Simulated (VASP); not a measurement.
Wanted: the native input for a VASP 6.6.1 run.

| Property | Result |
| --- | --- |
| Task | single point |
| Functional | r2SCAN |
| Potentials or basis | VASP PAW PBE potentials, release 64 (Zr_sv, Cu) |
| Cutoff | 520 eV |
| k mesh | 7 × 7 × 7 |
| Occupations | gaussian, width 0.1 eV |
| Spin | no spin polarisation |
| Dipole correction | no |
| Further INCAR settings | ALGO = Normal; EDIFF = 1e-07; NBANDS = 18 |

ZrCu:

```
Zr Cu
1.0
     3.25266    0.00000    0.00000
     0.00000    3.25266    0.00000
     0.00000    0.00000    3.25266
Zr Cu
1 1
Cartesian
  1.6263 1.6263 1.6263
  0.0000 0.0000 0.0000
```

One way to write it, as run:

POSCAR

```
ZrCu
1.0
    3.2526640000      0.0000000000      0.0000000000
    0.0000000000      3.2526640000      0.0000000000
    0.0000000000      0.0000000000      3.2526640000
Zr Cu
1 1
Direct
    0.5000000000      0.5000000000      0.5000000000
    0.0000000000      0.0000000000      0.0000000000
```

INCAR.step1

```
SYSTEM = ZrCu
PREC     = Accurate       ! precision mode
ENCUT    = 520            ! plane-wave cutoff, eV
ISMEAR   = 0              ! smearing method
SIGMA    = 0.1            ! smearing width, eV
LREAL    = .False.        ! projectors in reciprocal space
LASPH    = .True.         ! aspherical terms in the spheres
NELM     = 80             ! most SCF steps
NBANDS   = 18             ! bands
GGA      = PE             ! functional
ALGO     = Normal         ! electronic algorithm
EDIFF    = 1E-4           ! SCF threshold, eV
LWAVE    = .True.         ! write WAVECAR
LCHARG   = .False.        ! write CHGCAR
```

INCAR.step2

```
SYSTEM = ZrCu
PREC     = Accurate       ! precision mode
ENCUT    = 520            ! plane-wave cutoff, eV
EDIFF    = 1E-7           ! SCF threshold, eV
ISMEAR   = 0              ! smearing method
SIGMA    = 0.1            ! smearing width, eV
LREAL    = .False.        ! projectors in reciprocal space
LASPH    = .True.         ! aspherical terms in the spheres
NELM     = 80             ! most SCF steps
ALGO     = Normal         ! electronic algorithm
ISIF     = 2              ! what is computed and relaxed
LWAVE    = .False.        ! write WAVECAR
LCHARG   = .False.        ! write CHGCAR
METAGGA  = R2SCAN         ! meta-GGA
LMIXTAU  = .True.       
NBANDS   = 18             ! bands
ISTART   = 1
```

KPOINTS

```
regular mesh
0
Gamma
  7 7 7
  0 0 0
```

Potentials or basis: VASP PAW PBE potentials, release 64 (Zr_sv, Cu).

Run with:

```console
$ cat potpaw_PBE.64/Zr_sv/POTCAR potpaw_PBE.64/Cu/POTCAR > POTCAR
$ cp INCAR.step1 INCAR
$ mpirun -np 1 vasp_std > vasp.out
$ cp INCAR.step2 INCAR
$ mpirun -np 1 vasp_std > vasp.out
```

It gave:

```json
{"Pressure": "0.5 GPa"}
```

Caveat: the PAW data sets were made with another functional, which shifts forces and pressure a little.

Wall time 37 s on 1 thread of AMD EPYC 7R13 Processor (Zen 3), with other jobs on the host, peak memory 0.12 GiB.
